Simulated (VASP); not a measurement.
# Zn3Ga (Imm2) in VASP: single point with PBE

Aim: the single point of Zn3Ga with PBE.

Everything below comes from runs of VASP 6.6.1. Logs are shortened: lines on timing, memory, paths and dates and some standing lists are left out, and cuts for length are marked.

**1. The cell of the first run**

It takes space group Imm2 (No. 44, orthorhombic). The conventional cell has a = 2.949 Å, b = 8.925 Å, c = 4.779 Å, α = 90.00°, β = 90.00°, γ = 90.00°. Zn (site symmetry mm2) has 4 Ga at 2.71 to 2.91 Å and 8 Zn at 2.77 to 2.95 Å as nearest neighbours. Zn (site symmetry m) has 3 Ga at 2.67 to 2.89 Å and 9 Zn at 2.77 to 2.95 Å as nearest neighbours. Around Ga (site symmetry mm2) lie 10 Zn at 2.67 to 2.91 Å and 2 Ga at 2.95 Å.

The cell comes from a database or a generator and needn't be the stable form of this composition.

**2. Single point, PBE (Mg replaced by Zn, lengths x 0.937, strained and moved within the space group)**

File INCAR:

```
SYSTEM = Zn3Ga
ALGO = Fast
EDIFF = 1E-6
ENCUT = 520
GGA = PE
ISIF = 2
ISMEAR = 0
LASPH = .True.
LCHARG = .False.
LREAL = .False.
LWAVE = .False.
NBANDS = 32
NELM = 100
PREC = Accurate
SIGMA = 0.1
```

File KPOINTS:

```
k-points
0
Gamma
  8 8 8
  0 0 0
```

File POSCAR:

```
Zn3Ga
1.0
   -1.4744836982      4.4625353580      2.3893034545
    1.4744836982     -4.4625353580      2.3893034545
    1.4744836982      4.4625353580     -2.3893034545
Zn Ga
3 1
Direct
    0.8600850200      0.3600850200      0.5000000000
    0.2488743500      0.9852009400      0.2636734100
    0.7215275300      0.9852009400      0.7363265900
    0.3361781000      0.3361781000      0.0000000000
```

Potentials or basis: VASP PAW PBE potentials, release 64 (Zn, Ga_d).

On the command line:

```bash
> cat potpaw_PBE.64/Zn/POTCAR potpaw_PBE.64/Ga_d/POTCAR > POTCAR
> mpirun -np 1 vasp_std > vasp.out
```

OUTCAR:

```text
SYSTEM = Zn3Ga
   EDIFF = 1E-6
   ENCUT = 520
   GGA = PE
   ISIF = 2
   ISMEAR = 0
   LASPH = .True.
   LREAL = .False.
   NELM = 100
   PREC = Accurate

 ion  position               nearest neighbor table
   1  0.860  0.360  0.500-   4 2.71   4 2.71   2 2.77   3 2.77   3 2.84   3 2.84   2 2.84   2 2.84
                             4 2.91   4 2.91
   2  0.249  0.985  0.264-   4 2.67   4 2.67   1 2.77   3 2.82   3 2.82   3 2.82   3 2.82   1 2.84
                             1 2.84   4 2.89
   3  0.722  0.985  0.736-   4 2.67   4 2.67   1 2.77   2 2.82   2 2.82   2 2.82   2 2.82   1 2.84
                             1 2.84   4 2.89
   4  0.336  0.336  0.000-   2 2.67   2 2.67   3 2.67   3 2.67   1 2.71   1 2.71   3 2.89   2 2.89
                             1 2.91   1 2.91

  LATTYP: Found a body centered orthorhombic cell.
 ALAT       =     2.9489673964
 B/A-ratio  =     1.6204339576
 C/A-ratio  =     3.0265070841

  Lattice vectors:

 A1 = (  -1.4744836982,   4.4625353580,  -2.3893034545)
 A2 = (   1.4744836982,   4.4625353580,   2.3893034545)
 A3 = (   1.4744836982,  -4.4625353580,  -2.3893034545)

Analysis of symmetry for initial positions (statically):
=====================================================================
 Subroutine PRICEL returns:
 Original cell was already a primitive cell.

 Routine SETGRP: Setting up the symmetry group for a
 body centered orthorhombic supercell.

 Subroutine GETGRP returns: Found  4 space group operations
 (whereof  4 operations were pure point group operations)
 out of a pool of  8 trial point group operations.

The static configuration has the point symmetry C_2v.

Analysis of symmetry for dynamics (positions and initial velocities):
=====================================================================
 Subroutine PRICEL returns:
 Original cell was already a primitive cell.

 Routine SETGRP: Setting up the symmetry group for a
 body centered orthorhombic supercell.

 Subroutine GETGRP returns: Found  4 space group operations
 (whereof  4 operations were pure point group operations)
 out of a pool of  8 trial point group operations.

The dynamic configuration has the point symmetry C_2v.

 Subroutine INISYM returns: Found  4 space group operations
 (whereof  4 operations are pure point group operations),
 and found     1 'primitive' translations

[... 98 lines left out ...]
   EDIFF  = 0.1E-05   stopping-criterion for ELM
   LREAL  =      F    real-space projection
   EDIFFG = 0.1E-04   stopping-criterion for IOM
   NSW    =      0    number of steps for IOM
   IBRION =     -1    ionic relax: 0-MD 1-quasi-New 2-CG
   NFREE  =      0    steps in history (QN), initial steepest desc. (CG)
   ISIF   =      2    stress and relaxation
   ISYM   =      2    0-nonsym 1-usesym 2-fastsym
   POTIM  = 0.5000    time-step for ionic-motion
   TEBEG  =    0.0;   TEEND  =   0.0 temperature during run
   PSTRESS=    0.0 pullay stress
   NELECT =      49.0000    total number of electrons
   NUPDOWN=      -1.0000    fix difference up-down
   EMIN   =  10.00;   EMAX   =-10.00  energy-range for DOS
   EFERMI =   0.00;   METHOD = LEGACY
   ISMEAR =     0;   SIGMA  =   0.10  broadening in eV -4-tet -1-fermi 0-gaus
   EFERMI_NEDOS =   21; number of points for ismear=-14 and -15
   IALGO  =     68    algorithm
   IMIX   =      4    mixing-type and parameters
     AMIX     =   0.40;   BMIX     =  1.00
     AMIX_MAG =   1.60;   BMIX_MAG =  1.00
  volume/ion in A,a.u.               =      15.72       106.09
  Fermi-wavevector in a.u.,A,eV,Ry     =   1.506454  2.846785 30.877111  2.269404
  Thomas-Fermi vector in A             =   2.617169
   LORBIT       =      0    0 simple, 1 ext, 2 COOP (PROOUT), +10 PAW based schemes
   GGA     = PE    functional components
   LHFCALC =     F    Hartree Fock is set to
   AEXX    =    0.0000 exact exchange contribution
   IVDW    =     0    specifies the selected vdW correction
   LEPSILON=     F    determine dielectric tensor
   LRPA    =     F    only Hartree local field effects (RPA)
 non-spin polarized calculation
 RMM-DIIS sequential band-by-band and
 Gauss-broadening in eV      SIGMA  =   0.10
  energy-cutoff  :      520.00
  volume of cell :       62.89
 maximum number of plane-waves:      1714
   NGX = 19   NGY = 19   NGZ = 19

 number of electron      49.0000009 magnetization

 Free energy of the ion-electron system (eV)
  ---------------------------------------------------
  ext. energy  EPLUGINS =         0.00000000
  ---------------------------------------------------
  free energy    TOTEN  =        -5.86084006 eV

  energy without entropy =       -5.85478396  energy(sigma->0) =       -5.85781201

 E-fermi :   4.1407     XC(G=0): -11.5297

 val. band max:        4.1329650048   @ k =   0.3750  -0.2500   0.2500
 cond. band min:       4.1735575996   @ k =  -0.3750   0.3750  -0.0000
 fundamental gap:      0.0405925948
 Fermi energy:         4.1407209980

 k-point     1 :       0.0000    0.0000    0.0000
  band No.  band energies     occupation
      1     -11.1423      2.00000
      2     -11.0306      2.00000
      3     -11.0135      2.00000
      4     -10.9661      2.00000
      5     -10.9597      2.00000
      6      -6.9040      2.00000
[... 829 lines left out ...]
     31      11.4660      0.00000
     32      11.9543      0.00000

 [... further k-points ...]

------------------------ aborting loop because EDIFF is reached ----------------------------------------

  FORCE on cell =-STRESS in cart. coord.  units (eV):
  Direction    XX          YY          ZZ          XY          YZ          ZX
  --------------------------------------------------------------------------------------
  -------------------------------------------------------------------------------------
  Total        1.1806802      1.2113154      1.1315049      0.0000000      0.0000000      0.0000000
  in kB       30.0808372     30.8613478     28.8279706      0.0000000      0.0000000      0.0000000
  external PRESSURE =      29.9233852 kB  Pullay stress =       0.0000000 kB

 VOLUME and BASIS-vectors are now :
 -----------------------------------------------------------------------------
  energy-cutoff  :      520.00
  volume of cell :       62.89
      direct lattice vectors                 reciprocal lattice vectors
    -1.474483698  4.462535358  2.389303454     0.000000000  0.112043930  0.209266010
     1.474483698 -4.462535358  2.389303454     0.339101748  0.000000000  0.209266010
     1.474483698  4.462535358 -2.389303454     0.339101748  0.112043930  0.000000000

 POSITION                                       TOTAL-FORCE (eV/Angst)
 -----------------------------------------------------------------------------------
     -0.00000      4.46254      1.72070         0.000000     -0.000000     -0.236266
      1.47448     -2.10923      2.31858        -0.000000     -0.412227      0.142614
      1.47448      2.10923      2.31858        -0.000000      0.412227      0.142614
      0.00000      0.00000      1.60646        -0.000000     -0.000000     -0.048963
 -----------------------------------------------------------------------------------
    total drift:                               -0.000001      0.000001      0.000861

  FREE ENERGIE OF THE ION-ELECTRON SYSTEM (eV)
  ---------------------------------------------------
  free  energy   TOTEN  =        -5.8608400649 eV

  energy  without entropy=       -5.8547839566  energy(sigma->0) =       -5.85781201
```

OSZICAR:

```text
N       E                     dE             d eps       ncg     rms          rms(c)
DAV:   1     0.313347104928E+03    0.31335E+03   -0.23235E+04  6152   0.261E+03
DAV:   2     0.233539583149E+02   -0.28999E+03   -0.27898E+03  6088   0.474E+02
DAV:   3    -0.574573508818E+01   -0.29100E+02   -0.28849E+02  6896   0.140E+02
DAV:   4    -0.631088092073E+01   -0.56515E+00   -0.56487E+00  6656   0.212E+01
DAV:   5    -0.631531791236E+01   -0.44370E-02   -0.44368E-02  7064   0.175E+00    0.500E+00
RMM:   6    -0.590188945571E+01    0.41343E+00   -0.18288E+00  7124   0.118E+01    0.417E+00
RMM:   7    -0.587213271919E+01    0.29757E-01   -0.10030E-01  7688   0.357E+00    0.203E+00
RMM:   8    -0.586119151516E+01    0.10941E-01   -0.22972E-02  8243   0.126E+00    0.181E-01
RMM:   9    -0.586082228682E+01    0.36923E-03   -0.38090E-03  8378   0.506E-01    0.666E-02
RMM:  10    -0.586083228596E+01   -0.99991E-05   -0.29097E-04  8106   0.143E-01    0.247E-02
RMM:  11    -0.586083871255E+01   -0.64266E-05   -0.50871E-05  8686   0.566E-02    0.957E-03
RMM:  12    -0.586083995690E+01   -0.12443E-05   -0.86502E-06  7258   0.256E-02    0.319E-03
RMM:  13    -0.586084006487E+01   -0.10797E-06   -0.17056E-06  5052   0.124E-02
   1 F= -.58608401E+01 E0= -.58578120E+01  d E =-.605611E-02
```

Wall time 4.1 min (1 thread of Intel Xeon Platinum 8259CL at 2.50GHz (Skylake/Cascade Lake), shared host); peak memory 0.35 GiB.

What came out:

| Item | Value |
| --- | --- |
| Free energy | -5.8608 eV |
| Pressure | 3.0 GPa |
| Largest force | 0.436 eV/Å |
| Band gap on the k mesh | none (metal or under the smearing width) |

Forces in eV/Å, atoms in the order of the input:
```
Zn   0.000  0.000 -0.236
Zn   0.000 -0.412  0.143
Zn   0.000  0.412  0.143
Ga   0.000  0.000 -0.049
```

Stress tensor (GPa, compression positive):
```
3.01 0.00 0.00
0.00 3.09 0.00
0.00 0.00 2.88
```
